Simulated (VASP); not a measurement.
# Vibrations of LaAlGe at several levels of theory, part 2 of 3

Aim: the vibrations of LaAlGe at the zone centre, at several levels of theory. The starting structure is a measured crystal structure from the Crystallography Open Database.

VASP 6.6.1.

**2. Modes with LDA (continued)**

Level of this step: LDA; plane waves and PAW (La, Ge_d, Al) (VASP).

OUTCAR, selected parts (step 2):

```text
ion  position               nearest neighbor table
   1  0.499  0.001  0.002-   6 3.24   6 3.24   4 3.25   4 3.25   3 3.25   3 3.25   3 3.25   3 3.25
                             5 3.26   5 3.26   5 3.26   5 3.26
   2  0.749  0.251  0.502-   5 3.24   5 3.24   3 3.25   3 3.25   4 3.25   4 3.25   4 3.25   4 3.25
                             6 3.26   6 3.26   6 3.26   6 3.26
   3  0.916  0.584  0.167-   5 2.44   6 2.46   6 2.46   2 3.25   2 3.25   1 3.25   1 3.25   1 3.25
                             1 3.25
   4  0.166  0.834  0.667-   6 2.44   5 2.46   5 2.46   1 3.25   1 3.25   2 3.25   2 3.25   2 3.25
                             2 3.25
   5  0.083  0.417  0.834-   3 2.44   4 2.46   4 2.46   2 3.24   2 3.24   1 3.26   1 3.26   1 3.26
                             1 3.26
   6  0.333  0.667  0.334-   4 2.44   3 2.46   3 2.46   1 3.24   1 3.24   2 3.26   2 3.26   2 3.26
                             2 3.26

  LATTYP: Found a body centered tetragonal cell.
 ALAT       =     4.2713862309
 C/A-ratio  =     3.4237336518

 Subroutine GETGRP returns: Found  8 space group operations
 (whereof  4 operations were pure point group operations)

The static configuration has the point symmetry C_2v.
 The point group associated with its full space group is C_4v.

 Found     59 irreducible k-points:

   k-points           NKPTS =     59   k-points in BZ     NKDIM =     59   number of bands    NBANDS=     34

   dimension x,y,z NGX =    30 NGY =   30 NGZ =   56
   dimension x,y,z NGXF=    60 NGYF=   60 NGZF=  112

   ENCUT  =  450.0 eV  33.07 Ry    5.75 a.u.   7.39  7.39 13.68*2*pi/ulx,y,z

   NELECT =      56.0000    total number of electrons

 k-points in reciprocal lattice and weights: Automatic mesh
   0.00000000  0.00000000  0.00000000       0.002
   0.12500000  0.00000000  0.00000000       0.016
   0.25000000  0.00000000  0.00000000       0.016
   0.37500000  0.00000000  0.00000000       0.016
   0.50000000  0.00000000  0.00000000       0.008
   0.12500000  0.12500000  0.00000000       0.008
   0.25000000  0.12500000  0.00000000       0.031
   0.37500000  0.12500000 -0.00000000       0.031
   0.50000000  0.12500000  0.00000000       0.031
[...]
-0.12500000  0.12500000  0.37500000       0.008
   0.00000000  0.00000000  0.50000000       0.002

 average (electrostatic) potential at core
       1 -95.9254       2 -95.9353       3 -71.7120       4 -71.7029       5 -70.4940
       6 -70.4965

 E-fermi :   8.0394

 k-point     1 :       0.0000    0.0000    0.0000
  band No.  band energies     occupation
    ...
     24       5.9076      2.00000
     25       6.3401      2.00000
     26       6.6315      2.00000
     27       6.6501      2.00000
     28       7.4908      2.00000
     29       8.3190     -0.02421
     30       8.4502     -0.00075
     31       9.1412     -0.00000
     32       9.5176     -0.00000
     33       9.5192     -0.00000
    ...

 k-point     2 :       0.1250    0.0000    0.0000
  band No.  band energies     occupation
    ...
     24       5.9040      2.00000
     25       6.3086      2.00000
     26       6.6211      2.00000
     27       6.8830      2.00000
     28       7.5784      2.00012
     29       8.4545     -0.00065
     30       8.7495     -0.00000
     31       9.1180     -0.00000
     32       9.1959     -0.00000
     33       9.4133     -0.00000
    ...

 k-point     3 :       0.2500    0.0000    0.0000
  band No.  band energies     occupation
    ...
     24       5.5702      2.00000
     25       5.9773      2.00000
     26       6.5876      2.00000
     27       7.2128      2.00000
     28       7.7241      2.01132
     29       8.3330     -0.01833
     30       8.7098     -0.00000
     31       9.0207     -0.00000
     32       9.1542     -0.00000
     33       9.5354     -0.00000
    ...

  Total       -0.0886945      0.0236098      0.0967311      0.0000000     -0.0000000      0.0000000
  in kB       -1.0651987      0.2835477      1.1617170      0.0000000     -0.0000000      0.0000000
  external PRESSURE =       0.1266886 kB  Pullay stress =       0.0000000 kB

  energy-cutoff  :      450.00
  volume of cell :      133.41
      direct lattice vectors                 reciprocal lattice vectors
     0.000000000 -4.271386231  0.000000000     0.000000000 -0.234116033  0.068380329
    -4.271386231  0.000000000  0.000000000    -0.234116033  0.000000000 -0.068380329
     2.135693115 -2.135693115 -7.312044389     0.000000000  0.000000000 -0.136760658

 POSITION                                       TOTAL-FORCE (eV/Angst)
 -----------------------------------------------------------------------------------
     -0.00000     -2.13569     -0.01303        -0.000000      0.000000     -0.008871
     -0.00000     -4.27139     -3.66905        -0.000000      0.000000     -0.031789
     -2.13569     -4.27139     -1.22398        -0.000000      0.000000     -0.084895
     -2.13569     -2.13569     -4.88000        -0.000000      0.000000     -0.033787
      0.00000     -2.13569     -6.11490         0.000000     -0.000000      0.167089
     -2.13569     -2.13569     -2.44388        -0.000000      0.000000     -0.007746
 -----------------------------------------------------------------------------------
    total drift:                               -0.000019      0.000017      0.000735

  FREE ENERGIE OF THE ION-ELECTRON SYSTEM (eV)
  ---------------------------------------------------
  free  energy   TOTEN  =       -34.4256812868 eV

  energy  without entropy=      -34.4270017016  energy(sigma->0) =      -34.42612143

 Eigenvectors and eigenvalues of the dynamical matrix
 ----------------------------------------------------

   1 f  =   10.884733 THz    68.390797 2PiTHz  363.075624 cm-1    45.015620 meV
             X         Y         Z           dx          dy          dz
     -0.000000 -2.135693 -0.013025    -0.000000   -0.000000   -0.042996
     -0.000000 -4.271386 -3.669048     0.000000    0.000000   -0.042996
     -2.135693 -4.271386 -1.223977    -0.000000    0.000000   -0.323188
     -2.135693 -2.135693 -4.879999    -0.000000    0.000000   -0.323188
      0.000000 -2.135693 -6.099903     0.000000   -0.000000    0.627456
     -2.135693 -2.135693 -2.443881     0.000000   -0.000000    0.627456

   2 f  =   10.499547 THz    65.970597 2PiTHz  350.227175 cm-1    43.422616 meV
             X         Y         Z           dx          dy          dz
     -0.000000 -2.135693 -0.013025    -0.071935   -0.019817    0.000000
     -0.000000 -4.271386 -3.669048     0.024782    0.057524    0.000000
     -2.135693 -4.271386 -1.223977     0.011290    0.284012    0.000000
     -2.135693 -2.135693 -4.879999    -0.355164   -0.009028    0.000000
      0.000000 -2.135693 -6.099903     0.690999    0.016344   -0.000000
     -2.135693 -2.135693 -2.443881    -0.020439   -0.552568   -0.000000

   3 f  =   10.499547 THz    65.970597 2PiTHz  350.227175 cm-1    43.422616 meV
             X         Y         Z           dx          dy          dz
     -0.000000 -2.135693 -0.013025    -0.057524    0.024782    0.000000
     -0.000000 -4.271386 -3.669048     0.019817   -0.071935   -0.000000
     -2.135693 -4.271386 -1.223977     0.009028   -0.355164   -0.000000
     -2.135693 -2.135693 -4.879999    -0.284012    0.011290    0.000000
      0.000000 -2.135693 -6.099903     0.552568   -0.020439    0.000000
     -2.135693 -2.135693 -2.443881    -0.016344    0.690999   -0.000000

   4 f  =   10.434249 THz    65.560323 2PiTHz  348.049098 cm-1    43.152569 meV
             X         Y         Z           dx          dy          dz
     -0.000000 -2.135693 -0.013025     0.000000   -0.000000    0.041581
     -0.000000 -4.271386 -3.669048    -0.000000    0.000000   -0.041581
     -2.135693 -4.271386 -1.223977    -0.000000    0.000000   -0.172445
     -2.135693 -2.135693 -4.879999     0.000000   -0.000000    0.172445
      0.000000 -2.135693 -6.099903    -0.000000    0.000000    0.684495
     -2.135693 -2.135693 -2.443881     0.000000   -0.000000   -0.684495

   5 f  =    5.834021 THz    36.656234 2PiTHz  194.601987 cm-1    24.127560 meV
             X         Y         Z           dx          dy          dz
     -0.000000 -2.135693 -0.013025    -0.000000    0.000000   -0.091229
     -0.000000 -4.271386 -3.669048     0.000000   -0.000000    0.091229
     -2.135693 -4.271386 -1.223977    -0.000000    0.000000   -0.681244
     -2.135693 -2.135693 -4.879999     0.000000   -0.000000    0.681244
      0.000000 -2.135693 -6.099903     0.000000    0.000000   -0.166084
     -2.135693 -2.135693 -2.443881     0.000000    0.000000    0.166084

   6 f  =    5.217907 THz    32.785075 2PiTHz  174.050634 cm-1    21.579519 meV
             X         Y         Z           dx          dy          dz
     -0.000000 -2.135693 -0.013025     0.050276   -0.442068    0.000000
     -0.000000 -4.271386 -3.669048     0.058422   -0.380430    0.000000
     -2.135693 -4.271386 -1.223977    -0.043747    0.323018   -0.000000
     -2.135693 -2.135693 -4.879999    -0.042689    0.331028   -0.000000
      0.000000 -2.135693 -6.099903    -0.020574    0.636024   -0.000000
     -2.135693 -2.135693 -2.443881    -0.084054    0.155681   -0.000000

   7 f  =    5.217907 THz    32.785075 2PiTHz  174.050634 cm-1    21.579519 meV
             X         Y         Z           dx          dy          dz
     -0.000000 -2.135693 -0.013025    -0.380430   -0.058422   -0.000000
     -0.000000 -4.271386 -3.669048    -0.442068   -0.050276   -0.000000
     -2.135693 -4.271386 -1.223977     0.331028    0.042689    0.000000
     -2.135693 -2.135693 -4.879999     0.323018    0.043747    0.000000
      0.000000 -2.135693 -6.099903     0.155681    0.084054    0.000000
     -2.135693 -2.135693 -2.443881     0.636024    0.020574   -0.000000

   8 f  =    4.596782 THz    28.882431 2PiTHz  153.332129 cm-1    19.010753 meV
             X         Y         Z           dx          dy          dz
     -0.000000 -2.135693 -0.013025    -0.000000    0.000000    0.454725
     -0.000000 -4.271386 -3.669048    -0.000000    0.000000    0.454725
     -2.135693 -4.271386 -1.223977     0.000000   -0.000000   -0.493451
     -2.135693 -2.135693 -4.879999     0.000000   -0.000000   -0.493451
      0.000000 -2.135693 -6.099903     0.000000   -0.000000   -0.223005
     -2.135693 -2.135693 -2.443881     0.000000   -0.000000   -0.223005

   9 f  =    3.818477 THz    23.992200 2PiTHz  127.370692 cm-1    15.791946 meV
             X         Y         Z           dx          dy          dz
     -0.000000 -2.135693 -0.013025     0.238876   -0.289340    0.000000
     -0.000000 -4.271386 -3.669048    -0.131171    0.526915   -0.000000
     -2.135693 -4.271386 -1.223977     0.034587   -0.523817   -0.000000
     -2.135693 -2.135693 -4.879999    -0.237471    0.076293    0.000000
      0.000000 -2.135693 -6.099903    -0.087850    0.387817    0.000000
     -2.135693 -2.135693 -2.443881     0.175816   -0.193780   -0.000000

  10 f  =    3.818477 THz    23.992200 2PiTHz  127.370692 cm-1    15.791946 meV
             X         Y         Z           dx          dy          dz
     -0.000000 -2.135693 -0.013025     0.526915    0.131171    0.000000
     -0.000000 -4.271386 -3.669048    -0.289340   -0.238876   -0.000000
     -2.135693 -4.271386 -1.223977     0.076293    0.237471    0.000000
     -2.135693 -2.135693 -4.879999    -0.523817   -0.034587    0.000000
      0.000000 -2.135693 -6.099903    -0.193780   -0.175816    0.000000
     -2.135693 -2.135693 -2.443881     0.387817    0.087850    0.000000

  11 f  =    3.534613 THz    22.208627 2PiTHz  117.901990 cm-1    14.617977 meV
             X         Y         Z           dx          dy          dz
     -0.000000 -2.135693 -0.013025     0.000000   -0.000000    0.699963
     -0.000000 -4.271386 -3.669048    -0.000000    0.000000   -0.699963
     -2.135693 -4.271386 -1.223977    -0.000000    0.000000   -0.078546
     -2.135693 -2.135693 -4.879999     0.000000   -0.000000    0.078546
      0.000000 -2.135693 -6.099903     0.000000   -0.000000   -0.062309
     -2.135693 -2.135693 -2.443881    -0.000000    0.000000    0.062309

  12 f  =    3.423775 THz    21.512214 2PiTHz  114.204847 cm-1    14.159590 meV
             X         Y         Z           dx          dy          dz
     -0.000000 -2.135693 -0.013025     0.386133    0.317964   -0.000000
     -0.000000 -4.271386 -3.669048    -0.471256   -0.260530    0.000000
     -2.135693 -4.271386 -1.223977    -0.281618   -0.249644    0.000000
     -2.135693 -2.135693 -4.879999     0.369999    0.190012   -0.000000
      0.000000 -2.135693 -6.099903     0.246013    0.133689    0.000000
     -2.135693 -2.135693 -2.443881    -0.198142   -0.165989   -0.000000

  13 f  =    3.423775 THz    21.512214 2PiTHz  114.204847 cm-1    14.159590 meV
             X         Y         Z           dx          dy          dz
     -0.000000 -2.135693 -0.013025    -0.260530    0.471256    0.000000
     -0.000000 -4.271386 -3.669048     0.317964   -0.386133   -0.000000
     -2.135693 -4.271386 -1.223977     0.190012   -0.369999   -0.000000
     -2.135693 -2.135693 -4.879999    -0.249644    0.281618    0.000000
      0.000000 -2.135693 -6.099903    -0.165989    0.198142   -0.000000
     -2.135693 -2.135693 -2.443881     0.133689   -0.246013    0.000000
    [... 42 further lines ...]
     -2.135693 -2.135693 -4.879999    -0.296379    0.251968   -0.000000
      0.000000 -2.135693 -6.099903    -0.180855    0.156403   -0.000000
     -2.135693 -2.135693 -2.443881    -0.182463    0.155024   -0.000000

 ELASTIC MODULI CONTR FROM IONIC RELAXATION (kBar)
 Direction    XX          YY          ZZ          XY          YZ          ZX
 --------------------------------------------------------------------------------
 XX        -149.2582     85.4282     69.9900      0.0000     -0.0000     -0.0000
 YY          85.4282   -149.2582     69.9900      0.0000      0.0000      0.0000
 ZZ          69.9900     69.9900   -155.2952      0.0000      0.0000     -0.0000
 XY           0.0000      0.0000      0.0000     -0.0000     -0.0000      0.0000
 YZ          -0.0000      0.0000      0.0000     -0.0000    -42.5210      0.0000
 ZX          -0.0000      0.0000     -0.0000      0.0000     -0.0000    -42.5210
 --------------------------------------------------------------------------------

 total charge
# of ion       s       p       d       f       tot
--------------------------------------------------
    1        2.029   5.627   0.838   0.110   8.603
    2        2.029   5.627   0.838   0.110   8.603
    3        1.119   1.390  10.006   0.000  12.514
    4        1.119   1.390  10.006   0.000  12.514
    5        0.426   0.419   0.000   0.000   0.845
    6        0.426   0.419   0.000   0.000   0.845
--------------------------------------------------
tot          7.147  14.871  21.687   0.221  43.926

[... 3 further parts left out ...]
```

The last energy, forces, stress and levels in OUTCAR belong to the last displaced cell, not to the cell of POSCAR.

LDA: the zone-centre modes are at the top A1 (2) 363.1, E (5) 350.2, B1 (3) 348.0, B1 (2) 194.6 cm⁻¹, at the bottom E (3) 127.4, B1 (1) 117.9, E (2) 114.2, E (1) 73.2 cm⁻¹, with 2 more of the listed ones between.

**3. Modes with LDA at the measured cell**

The atoms were first relaxed in the fixed cell, in a run that isn't shown.

Contents of INCAR:

```
SYSTEM = LaAlGe
PREC = Accurate
ENCUT = 450
EDIFF = 1E-08
NELM = 100
ISMEAR = 1
SIGMA = 0.15
LREAL = .FALSE.
ALGO = Normal
GGA = CA
NBANDS = 34
LASPH = .TRUE.
LORBIT = 11
LWAVE = .FALSE.
LCHARG = .FALSE.
KPAR = 8
IBRION = 6
NFREE = 2
POTIM = 0.015
NSW = 1
ISIF = 2
```

Contents of POSCAR:

```
LaAlGe
1.0
    0.0000000000     -4.3360000000      0.0000000000
   -4.3360000000      0.0000000000      0.0000000000
    2.1680000000     -2.1680000000     -7.4140000000
La Ge Al
2 2 2
Direct
    0.4991797563      0.0008202437      0.0016404875
    0.7491797563      0.2508202437      0.5016404875
    0.9162925059      0.5837074941      0.1674149882
    0.1662925059      0.8337074941      0.6674149882
    0.0828277378      0.4171722622      0.8343445244
    0.3328277378      0.6671722622      0.3343445244
```

Contents of KPOINTS:

```
Automatic mesh
0
Gamma
8 8 8
0 0 0
```

The projector-augmented-wave data sets are La, Ge_d and Al (LDA family, release 64).

Run with:

```console
$ mpirun -np 8 vasp_std
```

Log:

```text
[banner, memory and clock lines left out]
running    8 mpi-ranks, on    1 nodes
[...]
[... a notice as in an earlier step ...]

 LDA part: xc-table for (Slater(with rela. corr.)+CA(PZ))
 , standard interpolation
 POSCAR, INCAR and KPOINTS ok, starting setup
[...]
entering main loop
       N       E                     dE             d eps       ncg     rms          rms(c)
DAV:   1     0.578741131720E+03    0.57874E+03   -0.21773E+04  4148   0.278E+03
DAV:   2     0.940832640347E+02   -0.48466E+03   -0.46940E+03  5308   0.580E+02
DAV:   3    -0.250395911388E+02   -0.11912E+03   -0.11784E+03  6348   0.242E+02
DAV:   4    -0.336808302848E+02   -0.86412E+01   -0.86000E+01  6960   0.698E+01
[...]
DAV:  14    -0.343662330216E+02   -0.54762E-07   -0.11062E-06  6248   0.780E-03    0.161E-03
DAV:  15    -0.343662330128E+02    0.88094E-08   -0.18230E-07  7208   0.343E-03    0.133E-04
DAV:  16    -0.343662330146E+02   -0.18426E-08   -0.24929E-08  4904   0.992E-04
   1 F= -.34366233E+02 E0= -.34366619E+02  d E =0.115874E-02
[... from here on, the cycles between the ionic steps are left out ...]
   2 F= -.34365554E+02 E0= -.34365943E+02  d E =0.116514E-02
   3 F= -.34365554E+02 E0= -.34365943E+02  d E =0.116514E-02
   4 F= -.34365634E+02 E0= -.34366023E+02  d E =0.116772E-02
   5 F= -.34365634E+02 E0= -.34366023E+02  d E =0.116772E-02
   6 F= -.34365653E+02 E0= -.34365996E+02  d E =0.102809E-02
   7 F= -.34365622E+02 E0= -.34366040E+02  d E =0.125215E-02
   8 F= -.34366015E+02 E0= -.34366401E+02  d E =0.115751E-02
   9 F= -.34366017E+02 E0= -.34366402E+02  d E =0.115751E-02
  10 F= -.34365288E+02 E0= -.34365680E+02  d E =0.117533E-02
  11 F= -.34365288E+02 E0= -.34365679E+02  d E =0.117533E-02
  12 F= -.34365176E+02 E0= -.34365604E+02  d E =0.128210E-02
  13 F= -.34365181E+02 E0= -.34365537E+02  d E =0.106639E-02
  14 F= -.34365281E+02 E0= -.34365672E+02  d E =0.117349E-02
  15 F= -.34365281E+02 E0= -.34365672E+02  d E =0.117349E-02
  16 F= -.34366069E+02 E0= -.34366458E+02  d E =0.116603E-02
  17 F= -.34366069E+02 E0= -.34366458E+02  d E =0.116603E-02
  18 F= -.34365147E+02 E0= -.34365537E+02  d E =0.117173E-02
  19 F= -.34365160E+02 E0= -.34365549E+02  d E =0.116494E-02
 Finite differences progress:
  Degree of freedom:   9/  9
  Displacement:        2/  2
  Total:              18/ 18
```

Run time: 19 min. Hardware: 8 MPI ranks of Intel Xeon Platinum 8259CL at 2.50GHz (Skylake/Cascade Lake), shared host; peak memory 7.5 GiB.

OUTCAR, selected parts (step 3):

```text
  Total       -2.8367565     -2.7320302     -3.1916513      0.0000000      0.0000000      0.0000000
  in kB      -32.6062992    -31.4025520    -36.6855383      0.0000000      0.0000000      0.0000000
  external PRESSURE =     -33.5647965 kB  Pullay stress =       0.0000000 kB

 POSITION                                       TOTAL-FORCE (eV/Angst)
 -----------------------------------------------------------------------------------
      0.00000     -2.16800     -0.01216        -0.000000      0.000000     -0.006519
      0.00000     -4.33600     -3.71916        -0.000000      0.000000     -0.026539
     -2.16800     -4.33600     -1.24121        -0.000000      0.000000     -0.074565
     -2.16800     -2.16800     -4.94821        -0.000000      0.000000     -0.029775
      0.00000     -2.16800     -6.20083         0.000000     -0.000000      0.144920
     -2.16800     -2.16800     -2.47883        -0.000000      0.000000     -0.007522
 -----------------------------------------------------------------------------------
    total drift:                                0.000167     -0.000165      0.000362

  FREE ENERGIE OF THE ION-ELECTRON SYSTEM (eV)
  ---------------------------------------------------
  free  energy   TOTEN  =       -34.3651603515 eV

  energy  without entropy=      -34.3663252943  energy(sigma->0) =      -34.36554867

[... 1 part as in an earlier step ...]

[... 2 further parts left out ...]
[key lines of the parts left out:]
E-fermi :   7.6050
```

The last energy, forces and stress in OUTCAR belong to the last displaced cell, not to that of POSCAR.

With LDA at the measured cell the modes are at the top A1 (2) 339.1, E (5) 325.1 cm⁻¹, at the bottom E (2) 104.7, E (1) 65.5 cm⁻¹, with 6 more of the listed ones between; the largest shift is -25.1 cm⁻¹, in E (5), from LDA.

[end of part 2 of 3]

[Lines on the potential files, build, host, timing and source positions are cut from VASP's logs without a mark.]

[Logs are printed without paths, hosts, clocks, repeated set-up lines and the standing remarks that a program may print on its own settings, such as how far it seeks lower states.]

[Hosts, paths, dates, database ids (printed as entryN), source tags and the programs' standing remarks are cut or masked in the printed files.]
